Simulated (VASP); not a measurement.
# BiClO (P4/nmm) in VASP: notebook

Runs on BiClO. Level: PBE. Tasks: band structure.

All numbers are computed with VASP 6.6.1; they aren't measurements. Logs are shortened: lines on timing, memory, paths and dates and some standing lists are left out, and cuts for length are marked.

### Step 1. The structure

The structure is tetragonal, space group P4/nmm (No. 129). The conventional cell has a = 3.886 Å, b = 3.886 Å, c = 7.349 Å, α = 90.00°, β = 90.00°, γ = 90.00°. Bi (site symmetry 4mm) is surrounded by 4 O at 2.31 Å. Around Cl (site symmetry 4mm) lie 5 Bi at 3.06 to 3.50 Å and 4 O at 3.24 Å and 4 Cl at 3.50 Å. O (site symmetry -4m2) is surrounded by 4 Bi at 2.31 Å.

### Step 2. Band structure, PBE

The input, INCAR:

```
SYSTEM = BiClO
ALGO = Normal ; EDIFF = 1E-6
ENCUT = 520 ; GGA = PE
ISIF = 2 ; ISMEAR = -1
LASPH = .TRUE. ; LCHARG = .FALSE.
LREAL = .FALSE. ; LWAVE = .FALSE.
NBANDS = 37 ; NELM = 60
PREC = Accurate ; SIGMA = 0.05
```

The input, KPOINTS:

```
k-points
0
G
  7 7 4
  0 0 0
```

The input, POSCAR:

```
BiClO
1.0
    3.8855100000      0.0000000000      0.0000000000
    0.0000000000      3.8855100000      0.0000000000
    0.0000000000      0.0000000000      7.3489000000
Bi Cl O
2 2 2
Direct
    0.0000000000      0.5000000000      0.6709600000
    0.5000000000      0.0000000000      0.3290400000
    0.5000000000      0.0000000000      0.8528000000
    0.0000000000      0.5000000000      0.1472000000
    0.5000000000      0.5000000000      0.5000000000
    0.0000000000      0.0000000000      0.5000000000
```

The input, KPOINTS_OPT:

```
path GXMGZRAZ,XR,MA
20
line-mode
reciprocal
 0.0000000000  0.0000000000  0.0000000000  G
 0.0000000000  0.5000000000  0.0000000000  X

 0.0000000000  0.5000000000  0.0000000000  X
 0.5000000000  0.5000000000  0.0000000000  M

 0.5000000000  0.5000000000  0.0000000000  M
 0.0000000000  0.0000000000  0.0000000000  G

 0.0000000000  0.0000000000  0.0000000000  G
 0.0000000000  0.0000000000  0.5000000000  Z

 0.0000000000  0.0000000000  0.5000000000  Z
 0.0000000000  0.5000000000  0.5000000000  R

 0.0000000000  0.5000000000  0.5000000000  R
 0.5000000000  0.5000000000  0.5000000000  A

 0.5000000000  0.5000000000  0.5000000000  A
 0.0000000000  0.0000000000  0.5000000000  Z

 0.0000000000  0.5000000000  0.0000000000  X
 0.0000000000  0.5000000000  0.5000000000  R

 0.5000000000  0.5000000000  0.0000000000  M
 0.5000000000  0.5000000000  0.5000000000  A
```

Potentials or basis: VASP PAW PBE potentials, release 64 (Bi_d, Cl, O).

On the command line:

```bash
$ cat potpaw_PBE.64/Bi_d/POTCAR potpaw_PBE.64/Cl/POTCAR potpaw_PBE.64/O/POTCAR > POTCAR
$ mpirun -np 1 vasp_std > vasp.out
```

OUTCAR:

```text
SYSTEM = BiClO
   EDIFF = 1E-6
   ENCUT = 520
   GGA = PE
   ISIF = 2
   ISMEAR = -1
   LASPH = .TRUE.
   LREAL = .FALSE.
   NELM = 60
   PREC = Accurate

 ion  position               nearest neighbor table
   1  0.000  0.500  0.671-   5 2.31   6 2.31   6 2.31   5 2.31   3 3.06   3 3.06   3 3.06   3 3.06
                             2 3.72   2 3.72   2 3.72   2 3.72
   2  0.500  0.000  0.329-   5 2.31   6 2.31   5 2.31   6 2.31   4 3.06   4 3.06   4 3.06   4 3.06
                             1 3.72   1 3.72   1 3.72   1 3.72
   3  0.500  0.000  0.853-   1 3.06   1 3.06   1 3.06   1 3.06
   4  0.000  0.500  0.147-   2 3.06   2 3.06   2 3.06   2 3.06
   5  0.500  0.500  0.500-   1 2.31   2 2.31   2 2.31   1 2.31
   6  0.000  0.000  0.500-   1 2.31   2 2.31   1 2.31   2 2.31

  LATTYP: Found a simple tetragonal cell.
 ALAT       =     3.8855100000
 C/A-ratio  =     1.8913604649

  Lattice vectors:

 A1 = (   3.8855100000,   0.0000000000,   0.0000000000)
 A2 = (   0.0000000000,   3.8855100000,   0.0000000000)
 A3 = (   0.0000000000,   0.0000000000,   7.3489000000)

Analysis of symmetry for initial positions (statically):
=====================================================================
 Subroutine PRICEL returns:
 Original cell was already a primitive cell.

 Routine SETGRP: Setting up the symmetry group for a
 simple tetragonal supercell.

 Subroutine GETGRP returns: Found 16 space group operations
 (whereof  8 operations were pure point group operations)
 out of a pool of 16 trial point group operations.

The static configuration has the point symmetry D_2d.
 The point group associated with its full space group is D_4h.

Analysis of symmetry for dynamics (positions and initial velocities):
=====================================================================
 Subroutine PRICEL returns:
 Original cell was already a primitive cell.

 Routine SETGRP: Setting up the symmetry group for a
 simple tetragonal supercell.

 Subroutine GETGRP returns: Found 16 space group operations
 (whereof  8 operations were pure point group operations)
 out of a pool of 16 trial point group operations.

The dynamic configuration has the point symmetry D_2d.
 The point group associated with its full space group is D_4h.

 Subroutine INISYM returns: Found 16 space group operations
 (whereof  8 operations are pure point group operations),
 and found     1 'primitive' translations

----------------------------------------------------------------------------------------
[... 100 lines left out ...]
   NELM   =     60;   NELMIN=  2; NELMDL= -5     # of ELM steps
   EDIFF  = 0.1E-05   stopping-criterion for ELM
   LREAL  =      F    real-space projection
   EDIFFG = 0.1E-04   stopping-criterion for IOM
   NSW    =      0    number of steps for IOM
   IBRION =     -1    ionic relax: 0-MD 1-quasi-New 2-CG
   NFREE  =      0    steps in history (QN), initial steepest desc. (CG)
   ISIF   =      2    stress and relaxation
   ISYM   =      2    0-nonsym 1-usesym 2-fastsym
   POTIM  = 0.5000    time-step for ionic-motion
   TEBEG  =    0.0;   TEEND  =   0.0 temperature during run
   PSTRESS=    0.0 pullay stress
   NELECT =      56.0000    total number of electrons
   NUPDOWN=      -1.0000    fix difference up-down
   EMIN   =  10.00;   EMAX   =-10.00  energy-range for DOS
   EFERMI =   0.00;   METHOD = LEGACY
   ISMEAR =    -1;   SIGMA  =   0.05  broadening in eV -4-tet -1-fermi 0-gaus
   EFERMI_NEDOS =   21; number of points for ismear=-14 and -15
   IALGO  =     38    algorithm
   IMIX   =      4    mixing-type and parameters
     AMIX     =   0.40;   BMIX     =  1.00
     AMIX_MAG =   1.60;   BMIX_MAG =  1.00
  volume/ion in A,a.u.               =      18.49       124.79
  Fermi-wavevector in a.u.,A,eV,Ry     =   1.303461  2.463184 23.116442  1.699011
  Thomas-Fermi vector in A             =   2.434462
   LORBIT       =      0    0 simple, 1 ext, 2 COOP (PROOUT), +10 PAW based schemes
   GGA     = PE    functional components
   LHFCALC =     F    Hartree Fock is set to
   AEXX    =    0.0000 exact exchange contribution
   IVDW    =     0    specifies the selected vdW correction
   LEPSILON=     F    determine dielectric tensor
   LRPA    =     F    only Hartree local field effects (RPA)
 non-spin polarized calculation
  energy-cutoff  :      520.00
  volume of cell :      110.95
 maximum number of plane-waves:      3004
 NGX is ok and might be reduce to    30
   NGX = 15   NGY = 15   NGZ = 27

 number of electron      55.9999991 magnetization

 Free energy of the ion-electron system (eV)
  ---------------------------------------------------
  ext. energy  EPLUGINS =         0.00000000
  ---------------------------------------------------
  free energy    TOTEN  =       -28.80418833 eV

  energy without entropy =      -28.80418833  energy(sigma->0) =      -28.80418833

 E-fermi :   5.8910     XC(G=0): -10.3099

 val. band max:        4.8147873414   @ k =   0.4286   0.0000   0.5000
 cond. band min:       7.4486328923   @ k =   0.0000   0.0000   0.5000
 fundamental gap:      2.6338455509
 Fermi energy:         5.8909894267

 k-point     1 :       0.0000    0.0000    0.0000
  band No.  band energies     occupation
      1     -17.1420      2.00000
      2     -16.9386      2.00000
      3     -16.9386      2.00000
      4     -16.9324      2.00000
      5     -16.9310      2.00000
      6     -16.8972      2.00000
[... 949 lines left out ...]
     36      15.3542      0.00000
     37      15.7501      0.00000

 [... further k-points ...]
[... 5 lines left out ...]
  --------------------------------------------------------------------------------------
  -------------------------------------------------------------------------------------
  Total        2.9551382      2.9551382      2.8017738      0.0000000     -0.0000000      0.0000000
  in kB       42.6746504     42.6746504     40.4599417      0.0000000     -0.0000000      0.0000000
  external PRESSURE =      41.9364141 kB  Pullay stress =       0.0000000 kB

 VOLUME and BASIS-vectors are now :
 -----------------------------------------------------------------------------
  energy-cutoff  :      520.00
  volume of cell :      110.95
      direct lattice vectors                 reciprocal lattice vectors
     3.885510000  0.000000000  0.000000000     0.257366472  0.000000000  0.000000000
     0.000000000  3.885510000  0.000000000     0.000000000  0.257366472  0.000000000
     0.000000000  0.000000000  7.348900000     0.000000000  0.000000000  0.136074787

 POSITION                                       TOTAL-FORCE (eV/Angst)
 -----------------------------------------------------------------------------------
      0.00000      1.94276      4.93082         0.000000      0.000000      0.386330
      1.94276      0.00000      2.41808        -0.000000      0.000000     -0.386330
      1.94276      0.00000      6.26714        -0.000000      0.000000      0.024913
      0.00000      1.94276      1.08176         0.000000      0.000000     -0.024913
      1.94276      1.94276      3.67445         0.000000     -0.000000      0.000000
      0.00000      0.00000      3.67445         0.000000      0.000000      0.000000
 -----------------------------------------------------------------------------------
    total drift:                                0.000000      0.000000      0.000000

  FREE ENERGIE OF THE ION-ELECTRON SYSTEM (eV)
  ---------------------------------------------------
  free  energy   TOTEN  =       -28.8041883290 eV

  energy  without entropy=      -28.8041883290  energy(sigma->0) =      -28.80418833
```

OSZICAR:

```text
N       E                     dE             d eps       ncg     rms          rms(c)
DAV:   1     0.682160215353E+03    0.68216E+03   -0.28223E+04  2220   0.176E+03
DAV:   2     0.690204721222E+02   -0.61314E+03   -0.59016E+03  2305   0.490E+02
DAV:   3    -0.281479614975E+02   -0.97168E+02   -0.94497E+02  2645   0.194E+02
DAV:   4    -0.331357907201E+02   -0.49878E+01   -0.49418E+01  2545   0.459E+01
DAV:   5    -0.333201760486E+02   -0.18439E+00   -0.18431E+00  2953   0.928E+00    0.127E+01
DAV:   6    -0.288870806512E+02    0.44331E+01   -0.15314E+01  3413   0.421E+01    0.544E+00
DAV:   7    -0.288045684154E+02    0.82512E-01   -0.33021E+00  2482   0.973E+00    0.318E+00
DAV:   8    -0.288103807674E+02   -0.58124E-02   -0.58756E-01  2668   0.403E+00    0.145E+00
DAV:   9    -0.288026321381E+02    0.77486E-02   -0.53582E-02  3211   0.184E+00    0.524E-01
DAV:  10    -0.288040282946E+02   -0.13962E-02   -0.15214E-02  2567   0.911E-01    0.112E-01
[... 48 further cycles ...]
DAV:   9    -0.111057023267E+05   -0.53675E-06     1786
       N       E                     dE             ncg
DAV:   1     0.953574072789E+04   -0.46931E+05     2236
DAV:   2    -0.842862226398E+04   -0.17964E+05     2364
DAV:   3    -0.111038330554E+05   -0.26752E+04     2676
DAV:   4    -0.112279209983E+05   -0.12409E+03     2587
DAV:   5    -0.112323714476E+05   -0.44504E+01     3179
DAV:   6    -0.112324526442E+05   -0.81197E-01     2923
DAV:   7    -0.112324549846E+05   -0.23404E-02     3228
DAV:   8    -0.112324550114E+05   -0.26810E-04     2955
DAV:   9    -0.112324550118E+05   -0.42904E-06     1719
```

stdout:

```text
POSCAR found type information on POSCAR BiClO
 POSCAR found :  3 types and       6 ions
 scaLAPACK will be used
 LDA part: xc-table for (Slater+PW92), standard interpolation
 POSCAR, INCAR and KPOINTS ok, starting setup
 FFT: planning ... GRIDC
 FFT: planning ... GRID_SOFT
 FFT: planning ... GRID
 WAVECAR not read
 entering main loop
 Start KPOINTS_OPT (optional k-point list driver)
k-point batch [1-30\180]
k-point batch [31-60\180]
k-point batch [61-90\180]
k-point batch [91-120\180]
k-point batch [121-150\180]
k-point batch [151-180\180]
```

It took 3.9 min on 1 thread of Intel Xeon 6975P-C (Granite Rapids), shared host; peak memory 0.31 GiB.

What came out:

| Item | Value |
| --- | --- |
| Free energy | -28.8042 eV |
| Pressure | 4.2 GPa |
| Largest force | 0.386 eV/Å |
| Band gap on the k mesh | 2.63 eV, indirect (least direct gap 3.01 eV) |
| Band gap along the path | 2.63 eV, indirect (least direct gap 3.01 eV) |

Forces in eV/Å, atoms in the order of the input:
```
Bi   0.000  0.000  0.386
Bi   0.000  0.000 -0.386
Cl   0.000  0.000  0.025
Cl   0.000  0.000 -0.025
O    0.000  0.000  0.000
O    0.000  0.000  0.000
```

Stress tensor (GPa, compression positive):
```
4.27 0.00 0.00
0.00 4.27 0.00
0.00 0.00 4.05
```

Levels at the corners of the path, in eV from the valence-band top:
```
point  band 25  band 26  band 27  band 28  band 29  band 30  band 31  band 32
    Γ    -1.07    -1.07    -0.99    -0.75     3.12     3.82     5.37     5.37
    X    -0.94    -0.94    -0.09    -0.09     4.64     4.64     5.27     5.27
    X    -0.94    -0.94    -0.09    -0.09     4.64     4.64     5.27     5.27
    M    -0.74    -0.74    -0.65    -0.65     4.13     4.13     5.89     5.89
    M    -0.74    -0.74    -0.65    -0.65     4.13     4.13     5.89     5.89
    Γ    -1.07    -1.07    -0.99    -0.75     3.12     3.82     5.37     5.37
    Γ    -1.07    -1.07    -0.99    -0.75     3.12     3.82     5.37     5.37
    Z    -0.82    -0.82    -0.42    -0.38     2.63     3.03     5.39     5.39
    Z    -0.82    -0.82    -0.42    -0.38     2.63     3.03     5.39     5.39
    R    -0.72    -0.72    -0.09    -0.09     4.44     4.44     5.35     5.35
    R    -0.72    -0.72    -0.09    -0.09     4.44     4.44     5.35     5.35
    A    -1.43    -1.43    -0.65    -0.65     4.52     4.52     6.10     6.10
    A    -1.43    -1.43    -0.65    -0.65     4.52     4.52     6.10     6.10
    Z    -0.82    -0.82    -0.42    -0.38     2.63     3.03     5.39     5.39
    X    -0.94    -0.94    -0.09    -0.09     4.64     4.64     5.27     5.27
    R    -0.72    -0.72    -0.09    -0.09     4.44     4.44     5.35     5.35
    M    -0.74    -0.74    -0.65    -0.65     4.13     4.13     5.89     5.89
    A    -1.43    -1.43    -0.65    -0.65     4.52     4.52     6.10     6.10
```

Caveat: spin-orbit coupling is left out, which as a rule narrows the gap of such compounds by several tenths of an eV. PBE gaps usually lie below the measured ones, often by a third to a half.

(Part 1 of 5 ends here.)
